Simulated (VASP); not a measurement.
**YNiC2 with rev-vdW-DF2 + U: from relaxation to properties**

What structure and properties does rev-vdW-DF2 + U give YNiC2, and how near are they to the measured ones? The steps: magnetic order: ferromagnetic, magnetic order: antiferromagnetic, q = (0, 0, 1/2), magnetic order: antiferromagnetic, q = (1/2, 1/2, 1/2), magnetic order: antiferromagnetic, q = (1/2, 1/2, 0), the orders side by side, full relaxation (rev-vdW-DF2 + U), second relaxation, single point with fields (rev-vdW-DF2 + U), band structure (rev-vdW-DF2 + U), total and projected DOS (rev-vdW-DF2 + U), vibrations at Γ (rev-vdW-DF2 + U) and total energy, forces and stress (rev-vdW-DF2 + U), changed input. The start is a computed cell from the Materials Project.

Calculated with VASP 6.6.1; rev-vdW-DF2, DFT+U (Ni d 5 eV), spin-polarised from a ferromagnetic start (one magnetic atom a cell); plane waves and PAW (Y_sv, Ni, C), in the first sound run; inputs show where later runs differ.

The experiments to compare with:

For YNiC2, orthorhombic CeNiC2-type (arc-melted and annealed at 900 C), “Charge density wave and large non-saturating magnetoresistance in YNiC2 and LuNiC2” (2019, arxiv:1905.02919) gives, by powder XRD, LeBail refinement: lattice constant a (a, Amm2 setting) 3.5733 ± 0.0001 Å [measurement temperature not stated; if room temperature, sample is below its CDW …]; lattice constant b (b, Amm2 setting) 4.5082 ± 0.0001 Å [measurement temperature not stated; if room temperature, sample is below its CDW …]; lattice constant c (c, Amm2 setting) 6.0351 ± 0.0001 Å [measurement temperature not stated; if room temperature, sample is below its CDW …].

### Step 1. Set-up

The structure is orthorhombic, space group Amm2 (No. 38). The conventional cell has a = 3.611 Å, b = 4.486 Å, c = 5.982 Å, α = 90.00°, β = 90.00°, γ = 90.00°. Nearest to Y lie 8 C at 2.64 to 2.67 Å and 6 Ni at 2.95 Å. Nearest to Ni lie 4 C at 1.93 to 1.98 Å and 6 Y at 2.95 Å. Nearest to C lie 1 C at 1.37 Å and 2 Ni at 1.93 to 1.98 Å and 4 Y at 2.64 to 2.67 Å. Farther neighbours are not listed.

### Step 2. Magnetic order: ferromagnetic

The properties of a magnet depend on its order, so a few collinear patterns are compared first on the cell as listed, beginning with all moments parallel. rev-vdW-DF2 revises the exchange of vdW-DF2 for solids. LUSE_VDW switches on a nonlocal correlation term for dispersion. A Hubbard U penalises fractional filling of the localised shell, which semilocal functionals favour.

INCAR reads:

```
SYSTEM = YNiC2
PREC = Accurate
ENCUT = 520
EDIFF = 1E-06
NELM = 100
ISMEAR = 0
SIGMA = 0.05
LREAL = .FALSE.
ALGO = Normal
GGA = MK
AGGAC = 0
LUSE_VDW = .TRUE.
PARAM1 = 0.1234
PARAM2 = 0.711357
ZAB_VDW = -1.8867
LASPH = .TRUE.
NBANDS = 23
ISPIN = 2
MAGMOM = 0 1 0 0
LDAU = .TRUE.
LDAUTYPE = 2
LDAUL = -1 2 -1
LDAUU = 0 5 0
LDAUJ = 0 0 0
LDAUPRINT = 1
LMAXMIX = 4
LORBIT = 11
LWAVE = .FALSE.
LCHARG = .FALSE.
KPAR = 8
ISIF = 2
```

POSCAR reads:

```
YNiC2
1.0
    3.6105177600      0.0000000000      0.0000000000
    0.0000000000      2.2427958100      2.9912346600
    0.0000000000     -2.2427958100      2.9912346600
Y Ni C
1 1 2
Direct
    0.0000000000      0.0031364700      0.0031364700
    0.5000000000      0.6134320900      0.6134320900
    0.5000000000      0.4558403800      0.1505910600
    0.5000000000      0.1505910600      0.4558403800
```

KPOINTS reads:

```
Automatic mesh
0
Gamma
6 6 6
0 0 0
```

PAW data sets: Y_sv, Ni and C (PBE family, release 64).

The run is started by

```console
mpirun -np 8 vasp_std
```

The log of the run:

```text
[banner, memory and clock lines left out]
running    8 mpi-ranks, on    1 nodes
 distrk:  each k-point on    1 cores,    8 groups
 distr:  one band on    1 cores,    1 groups

 POSCAR found type information on POSCAR Y NiC
 POSCAR found :  3 types and       4 ions
|                                                                             |
|           W    W    AA    RRRRR   N    N  II  N    N   GGGG   !!!           |
|           W    W   A  A   R    R  NN   N  II  NN   N  G    G  !!!           |
|           W    W  A    A  R    R  N N  N  II  N N  N  G       !!!           |
|           W WW W  AAAAAA  RRRRR   N  N N  II  N  N N  G  GGG   !            |
|           WW  WW  A    A  R   R   N   NN  II  N   NN  G    G                |
|           W    W  A    A  R    R  N    N  II  N    N   GGGG   !!!           |
|                                                                             |
|     For optimal performance we recommend to set                             |
|       NCORE = 2 up to number-of-cores-per-socket                            |
|     NCORE specifies how many cores store one orbital (NPAR=cpu/NCORE).      |
|     This setting can greatly improve the performance of VASP for DFT.       |
|     The default, NCORE=1 might be grossly inefficient on modern             |
|     multi-core architectures or massively parallel machines. Do your        |
|     Unfortunately you need to use the default for GW and RPA                |
|     calculations (for HF NCORE is supported but not extensively tested      |
|     yet).                                                                   |
|                                                                             |

|                                                                             |
|               ----> ADVICE to this user running VASP <----                  |
|                                                                             |
|     You have switched on vdW-DFT.                                           |
|     This routine was written and supplied by Jiri Klimes. We recommend      |
|     that you carefully read and cite the following publications:            |
|       J. Klimes, D.R. Bowler, A. Michelides                                 |
|          J. Phys.: Cond Matt. 22 022201 (2010)                              |
|       J. Klimes, D.R. Bowler, A. Michelides                                 |
|          Phys. Rev. B. 83, 195131 (2011)                                    |
|     and references therein.                                                 |
|                                                                             |

|                                                                             |
|               ----> ADVICE to this user running VASP <----                  |
|                                                                             |
|     You enforced a specific xc type in the INCAR file but a different       |
|     [... a line on the potential file left out ...]
|     I HOPE YOU KNOW WHAT YOU ARE DOING!                                     |
|                                                                             |

 LDA part: xc-table for (Slater+PW92), standard interpolation
 POSCAR, INCAR and KPOINTS ok, starting setup
 FFT: planning ... GRIDC
 FFT: planning ... GRID_SOFT
 FFT: planning ... GRID
 WAVECAR not read
 entering main loop
       N       E                     dE             d eps       ncg     rms          rms(c)
DAV:   1     0.180694442040E+03    0.18069E+03   -0.14265E+04  4792   0.142E+03
DAV:   2    -0.117924174406E+02   -0.19249E+03   -0.18060E+03  5232   0.327E+02
DAV:   3    -0.267400790327E+02   -0.14948E+02   -0.14603E+02  5912   0.892E+01
DAV:   4    -0.272556849327E+02   -0.51561E+00   -0.51418E+00  6588   0.148E+01
DAV:   5    -0.272671058173E+02   -0.11421E-01   -0.11417E-01  6113   0.217E+00    0.334E+01
DAV:   6    -0.270535432300E+02    0.21356E+00   -0.72965E+01  6991   0.990E+01    0.276E+01
DAV:   7    -0.228279260821E+02    0.42256E+01   -0.22785E+01  5983   0.865E+01    0.208E+01
DAV:   8    -0.227853273780E+02    0.42599E-01   -0.22250E+00  6559   0.121E+01    0.128E+01
DAV:   9    -0.227785980860E+02    0.67293E-02   -0.18265E-01  7261   0.378E+00    0.176E+00
DAV:  10    -0.227772766086E+02    0.13215E-02   -0.32510E-02  6846   0.213E+00    0.926E-01
DAV:  11    -0.227772626513E+02    0.13957E-04   -0.42753E-03  6409   0.692E-01    0.356E-01
DAV:  12    -0.227774721488E+02   -0.20950E-03   -0.10406E-03  6723   0.329E-01    0.107E-01
DAV:  13    -0.227774959905E+02   -0.23842E-04   -0.28542E-04  6446   0.246E-01    0.543E-02
DAV:  14    -0.227775032919E+02   -0.73014E-05   -0.25471E-05  6567   0.458E-02    0.181E-02
DAV:  15    -0.227775073065E+02   -0.40146E-05   -0.14083E-05  6657   0.439E-02    0.978E-03
DAV:  16    -0.227775081467E+02   -0.84023E-06   -0.32372E-06  4463   0.207E-02
   1 F= -.22777508E+02 E0= -.22776385E+02  d E =-.224693E-02  mag=    -0.0001
```

Run time: 72 s. Hardware: 8 MPI ranks of AMD EPYC 7R43, shared host; peak memory 3 GiB; 9.3 min of CPU time.

Lines that name or quote the potential files are left out of all logs, and their timing lines are given in words.

From OUTCAR (step 2):

```text
ion  position               nearest neighbor table
   1  0.000  0.003  0.003-   3 2.64   4 2.64   3 2.64   4 2.64   4 2.67   3 2.67   4 2.67   3 2.67
                             2 2.95   2 2.95   2 2.95   2 2.95   2 2.95   2 2.95
   2  0.500  0.613  0.613-   4 1.93   3 1.93   3 1.98   4 1.98   1 2.95   1 2.95   1 2.95   1 2.95
                             1 2.95   1 2.95
   3  0.500  0.456  0.151-   4 1.37   2 1.93   2 1.98   1 2.64   1 2.64   1 2.67   1 2.67
   4  0.500  0.151  0.456-   3 1.37   2 1.93   2 1.98   1 2.64   1 2.64   1 2.67   1 2.67

  LATTYP: Found a base centered orthorhombic cell.
 ALAT       =     4.4855916200
 B/A-ratio  =     1.3337079759
 C/A-ratio  =     0.8049145053

 Subroutine GETGRP returns: Found  4 space group operations
 (whereof  4 operations were pure point group operations)

The static configuration has the point symmetry C_2v.

 Found     52 irreducible k-points:

   k-points           NKPTS =     52   k-points in BZ     NKDIM =     52   number of bands    NBANDS=     23

   dimension x,y,z NGX =    28 NGY =   28 NGZ =   28
   dimension x,y,z NGXF=    56 NGYF=   56 NGZF=   56

   ENCUT  =  520.0 eV  38.22 Ry    6.18 a.u.   6.71  6.95  6.95*2*pi/ulx,y,z

   NELECT =      29.0000    total number of electrons

 k-points in reciprocal lattice and weights: Automatic mesh
   0.00000000  0.00000000  0.00000000       0.005
   0.16666667  0.00000000  0.00000000       0.009
   0.33333333  0.00000000  0.00000000       0.009
   0.50000000  0.00000000  0.00000000       0.005
   0.00000000  0.16666667  0.00000000       0.019
   0.16666667  0.16666667  0.00000000       0.037
   0.33333333  0.16666667  0.00000000       0.037
   0.50000000  0.16666667  0.00000000       0.019
   0.00000000  0.33333333  0.00000000       0.019
[...]
0.33333333  0.50000000  0.50000000       0.009
   0.50000000  0.50000000  0.50000000       0.005

atom =   2  type =  2  l = 2

 onsite density matrix

spin component  1

  0.8868  0.0000  0.0000  0.0000  0.0000
  0.0000  0.7600  0.0000  0.0000  0.0000
  0.0000  0.0000  0.8995  0.0000  0.0188
  0.0000  0.0000  0.0000  0.9346  0.0000
  0.0000  0.0000  0.0188  0.0000  0.8914

spin component  2

 occupancies and eigenvectors

  o =  0.7600  v =  0.0000  0.0000  0.0000  0.0000  0.0000  0.0000  1.0000  0.0000  0.0000  0.0000      0.0000  0.0000  0.0000  0.0000  0.0000  0.0000  0.0000  0.0000  0.0000  0.0000
  o =  0.7600  v =  0.0000  1.0000  0.0000  0.0000  0.0000  0.0000  0.0000  0.0000  0.0000  0.0000      0.0000  0.0000  0.0000  0.0000  0.0000  0.0000  0.0000  0.0000  0.0000  0.0000
  o =  0.8762  v =  0.0000  0.0000  0.0000  0.0000  0.0000  0.0000  0.0000 -0.6283  0.0000  0.7780      0.0000  0.0000  0.0000  0.0000  0.0000  0.0000  0.0000  0.0000  0.0000  0.0000
  o =  0.8762  v =  0.0000  0.0000 -0.6282  0.0000  0.7781  0.0000  0.0000  0.0000  0.0000  0.0000      0.0000  0.0000  0.0000  0.0000  0.0000  0.0000  0.0000  0.0000  0.0000  0.0000
  o =  0.8868  v =  1.0000  0.0000  0.0000  0.0000  0.0000  0.0000  0.0000  0.0000  0.0000  0.0000      0.0000  0.0000  0.0000  0.0000  0.0000  0.0000  0.0000  0.0000  0.0000  0.0000
  o =  0.8868  v =  0.0000  0.0000  0.0000  0.0000  0.0000  1.0000  0.0000  0.0000  0.0000  0.0000      0.0000  0.0000  0.0000  0.0000  0.0000  0.0000  0.0000  0.0000  0.0000  0.0000
  o =  0.9146  v =  0.0000  0.0000  0.0000  0.0000  0.0000  0.0000  0.0000 -0.7780  0.0000 -0.6283      0.0000  0.0000  0.0000  0.0000  0.0000  0.0000  0.0000  0.0000  0.0000  0.0000
  o =  0.9147  v =  0.0000  0.0000 -0.7781  0.0000 -0.6282  0.0000  0.0000  0.0000  0.0000  0.0000      0.0000  0.0000  0.0000  0.0000  0.0000  0.0000  0.0000  0.0000  0.0000  0.0000
  o =  0.9346  v =  0.0000  0.0000  0.0000 -1.0000  0.0000  0.0000  0.0000  0.0000  0.0000  0.0000      0.0000  0.0000  0.0000  0.0000  0.0000  0.0000  0.0000  0.0000  0.0000  0.0000
  o =  0.9346  v =  0.0000  0.0000  0.0000  0.0000  0.0000  0.0000  0.0000  0.0000 -1.0000  0.0000      0.0000  0.0000  0.0000  0.0000  0.0000  0.0000  0.0000  0.0000  0.0000  0.0000

 average (electrostatic) potential at core
       1 -33.9620       2 -83.9539       3 -48.6898       4 -48.6898

 E-fermi :   6.6571

 spin component 1
 k-point     1 :       0.0000    0.0000    0.0000
  band No.  band energies     occupation
    ...
     10       2.7434      1.00000
     11       3.3575      1.00000
     12       3.5375      1.00000
     13       4.7707      1.00000
     14       5.1272      1.00000
     15       6.9973      0.00000
     16       7.2308      0.00000
     17       8.6028      0.00000
     18      10.2192      0.00000
     19      10.2618      0.00000
    ...

 k-point     2 :       0.1667    0.0000    0.0000
  band No.  band energies     occupation
    ...
     10       3.2385      1.00000
     11       3.3037      1.00000
     12       3.6311      1.00000
     13       4.5580      1.00000
     14       5.2531      1.00000
     15       6.9023      0.00000
     16       7.4708      0.00000
     17       7.8442      0.00000
     18       9.4447      0.00000
     19      10.9102      0.00000
    ...

 k-point     3 :       0.3333    0.0000    0.0000
  band No.  band energies     occupation
    ...
     11       3.1913      1.00000
     12       4.0774      1.00000
     13       4.3094      1.00000
     14       5.5110      1.00000
     15       6.3321      1.00000
     16       6.8944      0.00000
     17       8.2700      0.00000
     18       9.6942      0.00000
     19      11.4366      0.00000
     20      12.5080      0.00000
    ...

 k-point     4 :       0.5000    0.0000    0.0000
  band No.  band energies     occupation
    ...
     11       3.1349      1.00000
     12       4.2898      1.00000
     13       4.3006      1.00000
     14       5.6439      1.00000
     15       5.8490      1.00000
     16       6.7452      0.00635
     17       8.5170      0.00000
     18      10.3490      0.00000
     19      11.1250      0.00000
     20      12.8369      0.00000
    ...

 k-point     5 :       0.0000    0.1667    0.0000
  band No.  band energies     occupation
    ...
     10       2.8783      1.00000
     11       3.3716      1.00000
     12       3.7099      1.00000
     13       4.0484      1.00000
     14       4.9956      1.00000
     15       6.9476      0.00000
     16       7.8934      0.00000
     17       8.4953      0.00000
     18      10.1304      0.00000
     19      10.1835      0.00000
    ...

 k-point     6 :       0.1667    0.1667    0.0000
  band No.  band energies     occupation
    ...
     10       3.1341      1.00000
     11       3.3405      1.00000
     12       3.7556      1.00000
     13       3.9598      1.00000
     14       5.1169      1.00000
     15       6.9151      0.00000
     16       7.7884      0.00000
     17       8.1262      0.00000
     18       9.9301      0.00000
     19      10.7302      0.00000
    ...

Total vdW correction in eV:      3.9412339

  Total       -1.4257204     -0.8124180     -1.1275115      0.0000000      0.0000000      0.0000000
  in kB      -47.1525569    -26.8689328    -37.2899562      0.0000000      0.0000000      0.0000000
  external PRESSURE =     -37.1038153 kB  Pullay stress =       0.0000000 kB

  energy-cutoff  :      520.00
  volume of cell :       48.44
      direct lattice vectors                 reciprocal lattice vectors
     3.610517760  0.000000000  0.000000000     0.276968586  0.000000000  0.000000000
     0.000000000  2.242795810  2.991234660     0.000000000  0.222936033  0.167155057
     0.000000000 -2.242795810  2.991234660     0.000000000 -0.222936033  0.167155057

 POSITION                                       TOTAL-FORCE (eV/Angst)
 -----------------------------------------------------------------------------------
      0.00000      0.00000      0.01876         0.000000      0.000000     -0.029707
      1.80526      0.00000      3.66984         0.000000      0.000000     -0.228994
      1.80526      0.68461      1.81398         0.000000     -0.019655      0.129351
      1.80526     -0.68461      1.81398         0.000000      0.019655      0.129351
 -----------------------------------------------------------------------------------
    total drift:                                0.000000      0.000000      0.000082

  FREE ENERGIE OF THE ION-ELECTRON SYSTEM (eV)
  ---------------------------------------------------
  free  energy   TOTEN  =       -22.7775081467 eV

  energy  without entropy=      -22.7752612162  energy(sigma->0) =      -22.77638468

Total vdW correction in eV:      3.9412539

 total charge
# of ion       s       p       d       f       tot
--------------------------------------------------
    1        2.169   6.405   1.021   0.066   9.661
    2        0.509   0.691   8.705   0.000   9.905
    3        0.870   1.593   0.000   0.000   2.463
    4        0.870   1.593   0.000   0.000   2.463
--------------------------------------------------
tot          4.419  10.281   9.726   0.066  24.492

 magnetization (x)
# of ion       s       p       d       f       tot
--------------------------------------------------
    1       -0.000   0.000   0.000  -0.000   0.000
    2        0.000   0.000   0.000   0.000   0.000
    3       -0.000  -0.000   0.000   0.000  -0.000
    4       -0.000  -0.000   0.000   0.000  -0.000
--------------------------------------------------
tot         -0.000  -0.000   0.000  -0.000   0.000

[... 6 further parts left out ...]
```

The k-mesh is coarse for a metal. A U on the itinerant d states of such a compound is hard to justify; it moves the bands at the Fermi level. The PAW data sets were made with PBE, which is usual practice but a small mismatch for other functionals. At this level the cell is under a tension of 3.7 GPa, so at these settings it is away from equilibrium.

Numbers from this step:

```yaml
scf_cycles: 16
electrons: 29
bands: 23
irreducible_k_points: 52
symmetry_operations: 4
free_energy_toten: -22.78 eV
energy_at_zero_smearing: -22.78 eV
fermi_energy: 6.657 eV
pressure: -3.710 GPa
metallic: yes
```

The spin moment in the PAW sphere vanishes on all atoms.

Force by atom:

```csv
atom,x (eV/Å),y (eV/Å),z (eV/Å),size
Y1,0.000,0.000,-0.030,0.030
Ni2,0.000,0.000,-0.229,0.229
C3,0.000,-0.020,0.129,0.131
C4,0.000,0.020,0.129,0.131
```

The moments fall under 0.1 μB, and the mesh shows no gap.

[end of part 1 of 11]

[Lines on the potential files, build, host, timing and source positions are cut from VASP's logs without a mark.]

[Logs are printed without paths, hosts, clocks, repeated set-up lines and the standing remarks that a program may print on its own settings, such as how far it seeks lower states.]

[Hosts, paths, dates, database ids (printed as entryN), source tags and the programs' standing remarks are cut or masked in the printed files.]

[A measured line is paired with the nearest computed mode of its activity, which favours agreement.]

[In band tables of VASP the shares of atoms and orbitals are scaled to a sum of 1 inside the atoms' spheres.]
